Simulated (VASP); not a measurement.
# Gap, carriers and strain in KI, part 5 of 6

The runs below take KI at its given cell and follow the band edges through several levels. The start is a computed cell from the Materials Project.

VASP 6.6.1, plane waves and PAW; the level of theory is named at each step.

So far, least gap on mesh and path (eV): step 3 (bands on a dense mesh, LDA) 3.00; step 5 (bands with spin-orbit coupling, LDA, spin-orbit coupling) 2.93; step 8 (bands on the mesh of the strain series, LDA) 3.00; step 10 (bands of the strained cell, strain hydrostatic -0.5 %, LDA) 3.03.

**12. Bands of the strained cell, strain hydrostatic 0.5 %**

Level of this step: LDA; plane waves and PAW (K_sv, I) (VASP).

The input, INCAR:

```
SYSTEM = KI
PREC = Accurate
ENCUT = 400
EDIFF = 1E-06
NELM = 100
ISMEAR = 0
SIGMA = 0.02
LREAL = .FALSE.
ALGO = Normal
GGA = CA
NBANDS = 20
LORBIT = 11
LWAVE = .FALSE.
LCHARG = .FALSE.
KPAR = 4
ISIF = 2
```

The input, POSCAR:

```
KI
1.0
    4.3126529850      0.0000000000      0.0000000000
    0.0000000000      4.3126529850      0.0000000000
    0.0000000000      0.0000000000      4.3126529850
K I
1 1
Direct
    0.0000000000      0.0000000000      0.0000000000
    0.5000000000      0.5000000000      0.5000000000
```

The input, KPOINTS:

```
Automatic mesh
0
Gamma
6 6 6
0 0 0
```

The input, KPOINTS_OPT:

```
Line mode
16
Line-mode
Reciprocal
  0.00000000   0.00000000   0.00000000 GAMMA
  0.00000000   0.50000000   0.00000000 X

  0.00000000   0.50000000   0.00000000 X
  0.50000000   0.50000000   0.00000000 M

  0.50000000   0.50000000   0.00000000 M
  0.00000000   0.00000000   0.00000000 GAMMA

  0.00000000   0.00000000   0.00000000 GAMMA
  0.50000000   0.50000000   0.50000000 R

  0.50000000   0.50000000   0.50000000 R
  0.00000000   0.50000000   0.00000000 X

  0.50000000   0.50000000   0.00000000 M
  0.50000000   0.50000000   0.50000000 R
```

The projector-augmented-wave data sets are K_sv and I (LDA family, release 64).

On the command line:

```sh
mpirun -np 4 vasp_std
```

The program printed:

```text
[... set-up lines as in an earlier step ...]
 entering main loop
       N       E                     dE             d eps       ncg     rms          rms(c)
DAV:   1     0.793702029556E+02    0.79370E+02   -0.53703E+03   800   0.560E+02
DAV:   2    -0.172491154975E+01   -0.81095E+02   -0.76518E+02  1024   0.170E+02
DAV:   3    -0.599007077118E+01   -0.42652E+01   -0.42416E+01  1068   0.313E+01
DAV:   4    -0.615933438480E+01   -0.16926E+00   -0.16916E+00  1184   0.600E+00
[...]
DAV:  10    -0.603760623779E+01    0.27140E-04   -0.90778E-05   984   0.542E-02    0.211E-02
DAV:  11    -0.603760803677E+01   -0.17990E-05   -0.89098E-06   932   0.133E-02    0.130E-02
DAV:  12    -0.603760830625E+01   -0.26949E-06   -0.12852E-06   988   0.506E-03
   1 F= -.60376083E+01 E0= -.60376083E+01  d E =-.291459E-11
 Start KPOINTS_OPT (optional k-point list driver)
k-point batch [1-20\96]
       N       E                     dE             ncg
DAV:   1    -0.127301007795E+04   -0.48873E+04      800
DAV:   2    -0.294188132914E+04   -0.16689E+04      980
DAV:   3    -0.302839692493E+04   -0.86516E+02     1048
DAV:   4    -0.303193599971E+04   -0.35391E+01     1136
DAV:   5    -0.303198331632E+04   -0.47317E-01     1032
DAV:   6    -0.303198424769E+04   -0.93137E-03     1156
DAV:   7    -0.303198425652E+04   -0.88305E-05     1040
DAV:   8    -0.303198425669E+04   -0.16459E-06      720
[...]
k-point batch [81-96\96]
       N       E                     dE             ncg
DAV:   1     0.189087954838E+03   -0.87614E+04      640
DAV:   2    -0.102209024829E+04   -0.12112E+04      848
DAV:   3    -0.108269094689E+04   -0.60601E+02      884
DAV:   4    -0.108495722973E+04   -0.22663E+01      928
DAV:   5    -0.108497494705E+04   -0.17717E-01      876
DAV:   6    -0.108497540442E+04   -0.45737E-03      940
DAV:   7    -0.108497540694E+04   -0.25214E-05      880
DAV:   8    -0.108497540699E+04   -0.48020E-07      652
```

Run time: 9 s. Hardware: 4 MPI ranks of Intel Xeon Platinum 8488C (Sapphire Rapids), shared host; peak memory 0.61 GiB.

Parts of OUTCAR (step 12):

```text
  Total       -0.9176977     -0.9176977     -0.9176977      0.0000000      0.0000000     -0.0000000
  in kB      -18.3305997    -18.3305997    -18.3305997      0.0000000      0.0000000     -0.0000000
  external PRESSURE =     -18.3305997 kB  Pullay stress =       0.0000000 kB

  FREE ENERGIE OF THE ION-ELECTRON SYSTEM (eV)
  ---------------------------------------------------
  free  energy   TOTEN  =        -6.0376083063 eV

  energy  without entropy=       -6.0376083062  energy(sigma->0) =       -6.03760831

[... 3 parts as in an earlier step ...]

[... 1 further part left out ...]
[key lines of the parts left out:]
E-fermi :   0.6637
```

The run ends at a pressure of -1.83 GPa.

**13. Strained cell, atoms relaxed, strain along x -0.5 %**

Changes to INCAR since step 12:

```diff
@@ -10,3 +10,3 @@
 GGA = CA
-NBANDS = 20
+NBANDS = 14
 LORBIT = 11
@@ -15,2 +15,5 @@
 KPAR = 4
+IBRION = 2
+NSW = 30
 ISIF = 2
+EDIFFG = -0.003
```

The input, POSCAR:

```
KI
1.0
    4.2697410150      0.0000000000      0.0000000000
    0.0000000000      4.2911970000      0.0000000000
    0.0000000000      0.0000000000      4.2911970000
K I
1 1
Direct
    0.0000000000      0.0000000000      0.0000000000
    0.5000000000      0.5000000000      0.5000000000
```

KPOINTS is that of step 12.

On the command line:

```sh
mpirun -np 4 vasp_std
```

The program printed:

```text
[... set-up lines as in an earlier step ...]
 entering main loop
       N       E                     dE             d eps       ncg     rms          rms(c)
DAV:   1     0.795824562433E+02    0.79582E+02   -0.57909E+03  1120   0.811E+02
DAV:   2    -0.143638063146E+01   -0.81019E+02   -0.76272E+02  1448   0.220E+02
DAV:   3    -0.598585078587E+01   -0.45495E+01   -0.45314E+01  1592   0.435E+01
DAV:   4    -0.617197809992E+01   -0.18613E+00   -0.18607E+00  1734   0.864E+00
[...]
DAV:  10    -0.605445800455E+01   -0.24984E-05   -0.11404E-04  1532   0.737E-02    0.410E-02
DAV:  11    -0.605445357041E+01    0.44341E-05   -0.13603E-05  1506   0.202E-02    0.109E-02
DAV:  12    -0.605445368960E+01   -0.11919E-06   -0.84977E-07  1082   0.542E-03
   1 F= -.60544537E+01 E0= -.60544537E+01  d E =-.605445E+01
[...]
reached required accuracy - stopping structural energy minimisation
```

It took 4.4 s on 4 MPI ranks; peak memory 0.59 GiB; 15 s of CPU time.

From OUTCAR (step 13):

```text
  Total       -0.7522013     -0.8246568     -0.8246568     -0.0000000      0.0000000      0.0000000
  in kB      -15.3280260    -16.8044920    -16.8044920     -0.0000000      0.0000000      0.0000000
  external PRESSURE =     -16.3123366 kB  Pullay stress =       0.0000000 kB

 POSITION                                       TOTAL-FORCE (eV/Angst)
 -----------------------------------------------------------------------------------
      0.00000      0.00000      0.00000         0.000000      0.000000      0.000000
      2.13487      2.14560      2.14560         0.000000      0.000000      0.000000
 -----------------------------------------------------------------------------------
    total drift:                               -0.000000      0.000000      0.000000

  FREE ENERGIE OF THE ION-ELECTRON SYSTEM (eV)
  ---------------------------------------------------
  free  energy   TOTEN  =        -6.0544536896 eV

  energy  without entropy=       -6.0544536896  energy(sigma->0) =       -6.05445369

[... 1 part as in an earlier step ...]

[... 3 further parts left out ...]
[key lines of the parts left out:]
E-fermi :   0.8149
```

The run keeps the 16 symmetry operations of its start, so it cannot find a distortion of lower symmetry.

The forces vanish from the start, and no atom moves.

**14. Bands of the strained cell, strain along x -0.5 %**

Changes to INCAR since step 13:

```diff
@@ -10,3 +10,3 @@
 GGA = CA
-NBANDS = 14
+NBANDS = 20
 LORBIT = 11
@@ -15,5 +15,2 @@
 KPAR = 4
-IBRION = 2
-NSW = 30
 ISIF = 2
-EDIFFG = -0.003
```

POSCAR is that of step 13.

KPOINTS is that of step 13.

The input, KPOINTS_OPT:

```
Line mode
16
Line-mode
Reciprocal
  0.00000000   0.00000000   0.00000000 GAMMA
  0.00000000   0.00000000   0.50000000 X

  0.00000000   0.00000000   0.50000000 X
  0.00000000   0.50000000   0.50000000 M

  0.00000000   0.50000000   0.50000000 M
  0.00000000   0.00000000   0.00000000 GAMMA

  0.00000000   0.00000000   0.00000000 GAMMA
  0.50000000   0.00000000   0.00000000 Z

  0.50000000   0.00000000   0.00000000 Z
  0.50000000   0.00000000   0.50000000 R

  0.50000000   0.00000000   0.50000000 R
  0.50000000   0.50000000   0.50000000 A

  0.50000000   0.50000000   0.50000000 A
  0.50000000   0.00000000   0.00000000 Z

  0.00000000   0.00000000   0.50000000 X
  0.50000000   0.00000000   0.50000000 R

  0.00000000   0.50000000   0.50000000 M
  0.50000000   0.50000000   0.50000000 A
```

On the command line:

```sh
mpirun -np 4 vasp_std
```

The program printed:

```text
[... set-up lines as in an earlier step ...]
 entering main loop
       N       E                     dE             d eps       ncg     rms          rms(c)
DAV:   1     0.800946186507E+02    0.80095E+02   -0.54336E+03  1600   0.564E+02
DAV:   2    -0.165619151979E+01   -0.81751E+02   -0.76636E+02  2088   0.172E+02
DAV:   3    -0.598294277669E+01   -0.43268E+01   -0.43020E+01  2132   0.316E+01
DAV:   4    -0.617195828422E+01   -0.18902E+00   -0.18888E+00  2352   0.619E+00
[...]
DAV:  10    -0.605445181835E+01    0.29324E-04   -0.87126E-05  1920   0.538E-02    0.207E-02
DAV:  11    -0.605445355851E+01   -0.17402E-05   -0.93519E-06  1872   0.140E-02    0.139E-02
DAV:  12    -0.605445398881E+01   -0.43030E-06   -0.17642E-06  1908   0.535E-03
   1 F= -.60544540E+01 E0= -.60544540E+01  d E =-.786697E-21
 Start KPOINTS_OPT (optional k-point list driver)
k-point batch [1-40\144]
       N       E                     dE             ncg
DAV:   1    -0.254212805786E+04   -0.13503E+05     1600
DAV:   2    -0.584436567837E+04   -0.33022E+04     2012
DAV:   3    -0.601560414552E+04   -0.17124E+03     2156
DAV:   4    -0.602357263042E+04   -0.79685E+01     2332
DAV:   5    -0.602366285703E+04   -0.90227E-01     2092
DAV:   6    -0.602366507176E+04   -0.22147E-02     2336
DAV:   7    -0.602366508982E+04   -0.18062E-04     2128
DAV:   8    -0.602366509016E+04   -0.34422E-06     1428
[...]
k-point batch [121-144\144]
       N       E                     dE             ncg
DAV:   1     0.418699752317E+04   -0.12600E+05      960
DAV:   2     0.229140529645E+04   -0.18956E+04     1284
DAV:   3     0.219453258761E+04   -0.96873E+02     1268
DAV:   4     0.219047804407E+04   -0.40545E+01     1404
DAV:   5     0.219044160357E+04   -0.36440E-01     1296
DAV:   6     0.219044036821E+04   -0.12354E-02     1432
DAV:   7     0.219044036036E+04   -0.78498E-05     1280
DAV:   8     0.219044036020E+04   -0.16359E-06      960
```

The job ended after 13 s (4 MPI ranks; peak memory 0.69 GiB; 52 s of CPU time).

OUTCAR, selected parts (step 14):

```text
  Total       -0.7573643     -0.8298184     -0.8298184     -0.0000000      0.0000000      0.0000000
  in kB      -15.4332349    -16.9096734    -16.9096734     -0.0000000      0.0000000      0.0000000
  external PRESSURE =     -16.4175272 kB  Pullay stress =       0.0000000 kB

  FREE ENERGIE OF THE ION-ELECTRON SYSTEM (eV)
  ---------------------------------------------------
  free  energy   TOTEN  =        -6.0544539888 eV

  energy  without entropy=       -6.0544539888  energy(sigma->0) =       -6.05445399

[... 2 parts as in an earlier step ...]

[... 2 further parts left out ...]
[key lines of the parts left out:]
E-fermi :   0.8526
```

The electronic bands at the labelled points (eV, zero at the valence-band top; v1 is the highest filled band, c1 the lowest empty one):

```tsv
point	v3	v2	v1	c1	c2	c3	c4
Γ	-0.40	-0.40	-0.37	2.99	4.51	4.53	8.21
0.53 of the way	-1.69	-0.37	-0.33	4.17	5.02	5.99	8.08
X	-2.40	-0.33	-0.30	5.21	5.89	6.77	6.91
0.47 of the way	-2.14	-1.08	-0.17	4.81	5.54	6.94	7.24
M	-1.78	-1.78	0.00	3.62	5.49	6.64	6.64
0.47 of the way	-1.59	-1.29	-0.23	4.83	5.22	6.66	7.22
Γ	-0.40	-0.40	-0.37	2.99	4.51	4.53	8.21
0.47 of the way	-1.48	-0.37	-0.37	3.97	4.90	5.76	8.09
Z	-2.40	-0.33	-0.33	5.21	5.90	6.79	6.91
0.47 of the way	-2.15	-1.07	-0.20	4.82	5.51	6.93	7.21
R	-1.79	-1.77	-0.03	3.63	5.46	6.59	6.60
0.47 of the way	-1.76	-1.75	-0.92	4.25	5.95	5.95	7.02
A	-1.74	-1.72	-1.72	5.39	5.39	5.40	8.66
0.47 of the way	-1.91	-1.19	-1.10	4.89	5.48	6.29	7.14
Z	-2.40	-0.33	-0.33	5.21	5.90	6.79	6.91
jump to X	-2.40	-0.33	-0.30	5.21	5.89	6.77	6.91
0.47 of the way	-2.14	-1.07	-0.20	4.84	5.51	6.91	7.20
R	-1.79	-1.77	-0.03	3.63	5.46	6.59	6.60
jump to M	-1.78	-1.78	0.00	3.62	5.49	6.64	6.64
0.47 of the way	-1.75	-1.75	-0.91	4.24	5.96	5.96	7.07
A	-1.74	-1.72	-1.72	5.39	5.39	5.40	8.66
```

Of the projections kept (K, I), the largest for each band there; the rest of the weight can lie on other orbitals:

```tsv
point	v3	v2	v1	c1	c2	c3	c4
Γ	I 0.98	I 0.98	I 0.98	I 0.60	K 0.76	K 0.76	K 0.91
X	I 0.96	I 0.99	I 0.99	I 0.58	K 1.00	I 0.61	I 1.00
M	I 0.95	I 0.95	I 1.00	K 0.73	K 0.63	K 0.82	K 0.82
Γ	I 0.98	I 0.98	I 0.98	I 0.60	K 0.76	K 0.76	K 0.91
Z	I 0.96	I 0.99	I 0.99	I 0.58	K 1.00	I 0.61	I 1.00
R	I 0.95	I 0.95	I 1.00	K 0.73	K 0.64	K 0.82	K 0.82
```

For the least gap on mesh and path, step 8 gave 3.00 eV; this run, with strain along x -0.5 %, gives 2.99 eV.

**15. Strained cell, atoms relaxed, strain along x 0.5 %**

Changes to INCAR since step 14:

```diff
@@ -10,3 +10,3 @@
 GGA = CA
-NBANDS = 20
+NBANDS = 14
 LORBIT = 11
@@ -15,2 +15,5 @@
 KPAR = 4
+IBRION = 2
+NSW = 30
 ISIF = 2
+EDIFFG = -0.003
```

Changes to POSCAR since step 14:

```diff
@@ -2,3 +2,3 @@
 1.0
-    4.2697410150      0.0000000000      0.0000000000
+    4.3126529850      0.0000000000      0.0000000000
     0.0000000000      4.2911970000      0.0000000000
```

KPOINTS is that of step 14.

On the command line:

```sh
mpirun -np 4 vasp_std
```

The program printed:

```text
[... set-up lines as in an earlier step ...]
 entering main loop
       N       E                     dE             d eps       ncg     rms          rms(c)
DAV:   1     0.800577902233E+02    0.80058E+02   -0.57727E+03  1120   0.808E+02
DAV:   2    -0.134081804955E+01   -0.81399E+02   -0.76458E+02  1418   0.219E+02
DAV:   3    -0.597348509759E+01   -0.46327E+01   -0.46130E+01  1608   0.436E+01
DAV:   4    -0.616577977916E+01   -0.19229E+00   -0.19225E+00  1764   0.888E+00
[...]
DAV:  10    -0.604624922009E+01    0.35549E-04   -0.17079E-04  1494   0.936E-02    0.282E-02
DAV:  11    -0.604624762250E+01    0.15976E-05   -0.15070E-05  1456   0.210E-02    0.133E-02
DAV:  12    -0.604624780520E+01   -0.18271E-06   -0.79900E-07  1078   0.551E-03
   1 F= -.60462478E+01 E0= -.60462478E+01  d E =-.604625E+01
[...]
reached required accuracy - stopping structural energy minimisation
```

Run time: 4.2 s. Hardware: 4 MPI ranks; peak memory 0.59 GiB; 14 s of CPU time.

OUTCAR, selected parts (step 15):

```text
  Total       -0.9015412     -0.8304840     -0.8304840      0.0000000      0.0000000      0.0000000
  in kB      -18.1884094    -16.7548457    -16.7548457      0.0000000      0.0000000      0.0000000
  external PRESSURE =     -17.2327003 kB  Pullay stress =       0.0000000 kB

 POSITION                                       TOTAL-FORCE (eV/Angst)
 -----------------------------------------------------------------------------------
      0.00000      0.00000      0.00000         0.000000      0.000000      0.000000
      2.15633      2.14560      2.14560         0.000000      0.000000      0.000000
 -----------------------------------------------------------------------------------
    total drift:                               -0.000000      0.000000      0.000000

  FREE ENERGIE OF THE ION-ELECTRON SYSTEM (eV)
  ---------------------------------------------------
  free  energy   TOTEN  =        -6.0462478052 eV

  energy  without entropy=       -6.0462478052  energy(sigma->0) =       -6.04624781

[... 2 parts as in an earlier step ...]

[... 2 further parts left out ...]
[key lines of the parts left out:]
E-fermi :   0.8368
```

The forces vanish from the start, and no atom moves.

**16. Bands of the strained cell, strain along x 0.5 %**

Changes to INCAR since step 15:

```diff
@@ -10,3 +10,3 @@
 GGA = CA
-NBANDS = 14
+NBANDS = 20
 LORBIT = 11
@@ -15,5 +15,2 @@
 KPAR = 4
-IBRION = 2
-NSW = 30
 ISIF = 2
-EDIFFG = -0.003
```

POSCAR is that of step 15.

KPOINTS is that of step 15.

KPOINTS_OPT is that of step 14.

On the command line:

```sh
mpirun -np 4 vasp_std
```

The program printed:

```text
[... set-up lines as in an earlier step ...]
 entering main loop
       N       E                     dE             d eps       ncg     rms          rms(c)
DAV:   1     0.782834406184E+02    0.78283E+02   -0.53378E+03  1600   0.559E+02
DAV:   2    -0.191828537192E+01   -0.80202E+02   -0.75533E+02  2012   0.170E+02
DAV:   3    -0.599664404109E+01   -0.40784E+01   -0.40549E+01  2176   0.310E+01
DAV:   4    -0.616609527938E+01   -0.16945E+00   -0.16931E+00  2376   0.603E+00
[...]
DAV:  10    -0.604624577710E+01    0.29002E-04   -0.91609E-05  1928   0.544E-02    0.216E-02
DAV:  11    -0.604624755646E+01   -0.17794E-05   -0.93076E-06  1864   0.137E-02    0.130E-02
DAV:  12    -0.604624785132E+01   -0.29486E-06   -0.14555E-06  1916   0.533E-03
   1 F= -.60462479E+01 E0= -.60462479E+01  d E =-.132478E-12
 Start KPOINTS_OPT (optional k-point list driver)
k-point batch [1-40\144]
       N       E                     dE             ncg
DAV:   1    -0.263547886763E+04   -0.14291E+05     1600
DAV:   2    -0.588762160686E+04   -0.32521E+04     1988
DAV:   3    -0.605739391826E+04   -0.16977E+03     2248
DAV:   4    -0.606431507758E+04   -0.69212E+01     2288
DAV:   5    -0.606439148603E+04   -0.76408E-01     2140
DAV:   6    -0.606439319366E+04   -0.17076E-02     2276
DAV:   7    -0.606439320948E+04   -0.15815E-04     2172
DAV:   8    -0.606439320976E+04   -0.28817E-06     1416
[...]
k-point batch [121-144\144]
       N       E                     dE             ncg
DAV:   1     0.366086664260E+04   -0.12974E+05      960
DAV:   2     0.188939511628E+04   -0.17715E+04     1296
DAV:   3     0.180140608576E+04   -0.87989E+02     1292
DAV:   4     0.179769016983E+04   -0.37159E+01     1404
DAV:   5     0.179766228206E+04   -0.27888E-01     1344
DAV:   6     0.179766141562E+04   -0.86644E-03     1404
DAV:   7     0.179766140962E+04   -0.60056E-05     1268
DAV:   8     0.179766140950E+04   -0.11776E-06      960
```

Elapsed: 14 s, on 4 MPI ranks; peak memory 0.71 GiB; 52 s of CPU time.

From OUTCAR (step 16):

```text
  Total       -0.9095716     -0.8385915     -0.8385915     -0.0000000      0.0000000     -0.0000000
  in kB      -18.3504212    -16.9184139    -16.9184139     -0.0000000      0.0000000     -0.0000000
  external PRESSURE =     -17.3957496 kB  Pullay stress =       0.0000000 kB

  FREE ENERGIE OF THE ION-ELECTRON SYSTEM (eV)
  ---------------------------------------------------
  free  energy   TOTEN  =        -6.0462478513 eV

  energy  without entropy=       -6.0462478513  energy(sigma->0) =       -6.04624785

[... 3 parts as in an earlier step ...]

[... 1 further part left out ...]
[key lines of the parts left out:]
E-fermi :   0.7436
```

The run ends at a pressure of -1.74 GPa.

**17. Deformation of the gap**

This step: gap under strain, LDA; plane waves and PAW (VASP 6.6.1).

The slopes are differences of the gaps above.

Derived from the runs above.

Linear strain along the axis, or along all three; slopes differ where strain splits an edge or moves it to another point. Gap under strain:

```tsv
strain	gap at -0.5 % (eV)	gap unstrained (eV)	gap at +0.5 % (eV)	slope under compression (eV per unit strain)	slope under tension (eV per unit strain)
hydrostatic	3.034	2.997	2.961	-7.4	-7.14
along x	2.991	2.997	2.976	1.14	-4.2
```

(Part 5 of 6 ends here.)

[Lines on the potential files, build, host, timing and source positions are cut from VASP's logs without a mark.]

[Logs are printed without paths, hosts, clocks, repeated set-up lines and the standing remarks that a program may print on its own settings, such as how far it seeks lower states.]

[Hosts, paths, dates, database ids (printed as entryN), source tags and the programs' standing remarks are cut or masked in the printed files.]

[In band tables of VASP the shares of atoms and orbitals are scaled to a sum of 1 inside the atoms' spheres.]
